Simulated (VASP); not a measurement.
# The defect Mg_Ti in a supercell of Mg2TiO4 (Imma), part 3 of 3

How easily does the defect Mg_Ti form in Mg2TiO4 (Imma)? The host is relaxed first, then a supercell is run with and without the defect. The start is a computed cell from the Materials Project.

VASP 6.6.1, plane waves and PAW; the level of theory is named at each step.

So far. Step 8 (Relaxing the defect, charge -1, spin collinear): Levels at the Fermi energy are partly filled: the carrier is shared among close levels or spread over a band.

### 9. Relaxing the defect, charge -2

This step: PBEsol, no spin polarisation; plane waves and PAW (Mg, Ti, O) (VASP 6.6.1).

This cell carries charge -2, set by NELECT and balanced by a uniform background.

INCAR reads:

```
SYSTEM = Mg17Ti7O32
PREC = Normal
ENCUT = 400
EDIFF = 1E-05
NELM = 120
ISMEAR = 0
SIGMA = 0.05
LREAL = Auto
ALGO = Fast
GGA = PS
NELECT = 256
LORBIT = 11
LWAVE = True
LCHARG = .FALSE.
KPAR = 4
IBRION = 2
NSW = 50
ISIF = 2
EDIFFG = -0.03
POTIM = 0.4
MAXMIX = 40
ISYM = 0
```

POSCAR reads:

```
Mg17Ti7O32
1.0
    5.9430868578      5.9646842298      0.0000000000
   -5.9430868578      5.9646842298      0.0000000000
    0.0000000000      0.0000000000      8.4723517090
Mg Ti O
17 7 32
Direct
    0.3750000000      0.3750000000      0.1360167200
    0.3750000000      0.8750000000      0.6360167200
    0.8750000000      0.3750000000      0.6360167200
    0.8750000000      0.8750000000      0.1360167200
    0.2500000000      0.0000000000      0.2500000000
    0.2511209200      0.5016216600      0.7478500000
    0.7500000000      0.0000000000      0.7500000000
    0.7513059100      0.5003567300      0.2514535700
    0.0000000000      0.2500000000      0.2500000000
    0.0000000000      0.7500000000      0.7500000000
    0.5024474900      0.2481999000      0.7538183300
    0.5023529200      0.7487061700      0.2510057600
    0.1250000000      0.1250000000      0.8639832800
    0.1250000000      0.6250000000      0.3639832800
    0.6250000000      0.1250000000      0.3639832800
    0.6250000000      0.6250000000      0.8639832800
    0.5039839000      0.5036114000      0.4999682900
    0.2481118600      0.2575641700      0.5036643900
    0.2500000000      0.7500000000      0.0000000000
    0.7500000000      0.2500000000      0.0000000000
    0.7499862800      0.7486035100      0.4972697600
    0.0000000000      0.0000000000      0.5000000000
    0.0000000000      0.5000000000      0.0000000000
    0.5000000000      0.0000000000      0.0000000000
    0.0123318400      0.2376681600      0.4982126800
    0.0123318400      0.7376681600      0.9982126800
    0.5123318400      0.2376681600      0.9982126800
    0.5128333700      0.7416513100      0.4978422100
    0.2376681600      0.0123318400      0.4982126800
    0.2376681600      0.5123318400      0.9982126800
    0.7376681600      0.0123318400      0.9982126800
    0.7349982900      0.5138839600      0.4983805400
    0.0076414300      0.0076414300      0.2719237300
    0.0076414300      0.5076414300      0.7719237300
    0.5076414300      0.0076414300      0.7719237300
    0.5146450200      0.5022406800      0.2703078800
    0.2423585700      0.2423585700      0.2719237300
    0.2423585700      0.7423585700      0.7719237300
    0.7423585700      0.2423585700      0.7719237300
    0.7423585700      0.7423585700      0.2719237300
    0.2576414300      0.2576414300      0.7280762700
    0.2576414300      0.7576414300      0.2280762700
    0.7576414300      0.2576414300      0.2280762700
    0.7576414300      0.7576414300      0.7280762700
    0.2636315700      0.4823027700      0.5037382900
    0.2623318400      0.9876681600      0.0017873200
    0.7623318400      0.4876681600      0.0017873200
    0.7623318400      0.9876681600      0.5017873200
    0.4900814300      0.4979653400      0.7248912700
    0.4923585700      0.9923585700      0.2280762700
    0.9923585700      0.4923585700      0.2280762700
    0.9923585700      0.9923585700      0.7280762700
    0.4902153300      0.2635450800      0.5040987800
    0.4876681600      0.7623318400      0.0017873200
    0.9876681600      0.2623318400      0.0017873200
    0.9876681600      0.7623318400      0.5017873200
```

KPOINTS reads:

```
Automatic mesh
0
Gamma
2 2 2
0 0 0
```

The projector-augmented-wave data sets are Mg, Ti and O (PBE family, release 64).

On the command line:

```bash
$ mpirun -np 4 vasp_std
```

Elapsed: 8.2 min, on 4 MPI ranks of Intel Xeon 6975P-C (Granite Rapids), shared host; peak memory 2.2 GiB; 31 min of CPU time.

The steps of the relaxation:

| step | energy less that of the first step (eV) | largest force (eV/Å) |
| --- | --- | --- |
| 1 | 0.0000 | 2.7923 |
| 2 | -1.1153 | 1.3220 |
| 3 | -1.1402 | 0.8044 |
| 4 | -1.2531 | 0.3128 |
| 5 | -1.2614 | 0.3693 |
| 6 | -1.2941 | 0.1849 |
| 7 | -1.2952 | 0.2123 |
| 8 | -1.3066 | 0.1150 |
| 9 | -1.3067 | 0.1302 |
| 10 | -1.3112 | 0.0726 |
| 11 | -1.3112 | 0.0827 |
| 12 | -1.3133 | 0.0405 |
| 13 | -1.3134 | 0.0429 |
| 14 | -1.3140 | 0.0434 |
| 15 | -1.3140 | 0.0479 |
| 16 | -1.3144 | 0.0224 |

The atoms that moved most (Å):

| atom | dx | dy | dz | length |
| --- | --- | --- | --- | --- |
| O32 | 0.084 | 0.126 | -0.015 | 0.152 |
| O53 | 0.050 | -0.133 | -0.002 | 0.143 |
| O49 | 0.046 | -0.052 | 0.111 | 0.131 |
| O45 | -0.098 | -0.087 | -0.002 | 0.131 |
| O36 | -0.071 | 0.030 | -0.069 | 0.103 |
| O28 | -0.037 | 0.092 | -0.014 | 0.100 |
| Ti18 | 0.056 | 0.042 | -0.034 | 0.078 |
| Mg11 | -0.055 | 0.023 | -0.048 | 0.076 |

The run ended after 16 ionic steps, 1.314 eV below its first step, once the forces on the free atoms met EDIFFG = -0.03.

The 6 first neighbours (O) lie 1.98 Å from the site on average (1.93 to 2.00) in the perfect crystal and 2.09 Å on average from the atom on it after the relaxation (+5.6 %, spread from 2.02 to 2.13 Å).

### 10. Comparing the runs

Times are for 4 MPI ranks of Intel Xeon 6975P-C (Granite Rapids), shared host. The series side by side:

| no. | charge | electrons | time | memory (GiB) |
| --- | --- | --- | --- | --- |
| 1 | -2 | 256 | 8.2 min | 2.2 |
| 2 | -1 | 255 | 25 min | 3.4 |
| 3 | 0 | 254 | 5.4 min | 2.2 |

### 11. Putting the energies together

This step: point defect, PBEsol; plane waves and PAW (VASP 6.6.1).

Derived from the runs above.

Numbers from this step:

* gap of the perfect supercell, on its mesh: 2.493 eV
* dielectric constant in the correction: 53.14

Formation energies (Ti from its element, Mg from its element), with the Fermi level at the valence top and at the conduction bottom (gap 2.49 eV):

| charge | at valence top (eV) | at conduction bottom (eV) | correction included (eV) |
| --- | --- | --- | --- |
| −1 | 6.20 | 3.71 | 0.03 |
| −2 | 6.44 | 1.46 | 0.12 |

(Fermi level (eV), lowest formation energy (eV)): (0.00, 6.20), (0.23, 5.98), (0.45, 5.54), (0.68, 5.09), (0.91, 4.63), (1.13, 4.18), (1.36, 3.72), (1.59, 3.27), (1.81, 2.82), (2.04, 2.36), (2.27, 1.91), (2.49, 1.46)

E_f is E(defect cell) less E(perfect cell), corrected for the atoms exchanged with their references. For charge q, q times the Fermi level (the perfect cell's valence-band top plus E_F) and an image-charge term are added.

References, in eV an atom: Ti -8.282 (crystal P6_3/mmc) and Mg -1.721 (crystal P6_3/mmc). They were run at the supercell's cutoff and functional, without U, and count both elements from their own phases.

By charge state:

| charge | formation energy, Fermi level at the valence-band top (eV) | of which image charge (eV) | shift of the far core potentials (eV) | moment (μB) | largest move from the displaced start (Å) |
| --- | --- | --- | --- | --- | --- |
| -2 | 6.445 | 0.123 | -0.100 | no spin | 0.15 |
| -1 | 6.204 | 0.031 | -0.106 | -0.98 | 0.16 |

The image-charge term is the point-charge Madelung energy over a dielectric constant of 53.14 (electrons and ions), scaled by 1 − (1 − 1/ε)/3. The potential shift aligns the single-particle levels and is not added to the energies; levels within 0.4 eV of an edge, or in cells whose shift exceeds 0.2 eV, are left out, since at this cell size they may be band states; some may be the defect's own. The shift reaches 0.11 eV here; since it is left out, levels between charges can be wrong by as much, and with them the order of the charges.

Levels between neighbouring charges run, above the valence-band top: (-1/-2) at 0.24 eV. The gap of the perfect cell on its mesh is 2.49 eV; a level outside it means that one of its two charges is never the lower one for a Fermi level in the gap.

### 12. Outcome

| Property | Result |
| --- | --- |
| formation energy at charge -2 | 6.445 eV |
| formation energy at charge -1 | 6.204 eV |
| gap of the perfect supercell, on its mesh | 2.49 eV |

The defect Mg_Ti costs 6.44 eV at charge -2 and 6.20 eV at charge -1 with the Fermi level at the valence-band top, with every exchanged atom at the energy of its element. At charge -1: The 6 first neighbours (O) lie 1.98 Å from the site on average (1.93 to 2.00) in the perfect crystal and 2.08 Å on average from the atom on it after the relaxation (+5.2 %). At charge -2: The 6 first neighbours (O) lie 1.98 Å from the site on average (1.93 to 2.00) in the perfect crystal and 2.09 Å on average from the atom on it after the relaxation (+5.6 %, spread from 2.02 to 2.13 Å). With the Fermi level at the valence-band top the lowest of the charge states run is -1, and at the conduction-band bottom -2. Semilocal functionals make the gap too small, so transition levels near the band edges are uncertain. Charge 0 ran without spin and ended on a partly filled level, a forced singlet, so it is left out of the table. The supercell of 56 atoms is small, so interactions between images remain.

[Lines on the potential files, build, host, timing and source positions are cut from VASP's logs without a mark.]

[Logs are printed without paths, hosts, clocks, repeated set-up lines and the standing remarks that a program may print on its own settings, such as how far it seeks lower states.]

[Hosts, paths, dates, database ids (printed as entryN), source tags and the programs' standing remarks are cut or masked in the printed files.]

[In band tables of VASP the shares of atoms and orbitals are scaled to a sum of 1 inside the atoms' spheres.]

[Runs that stopped without an error message from VASP are left out.]
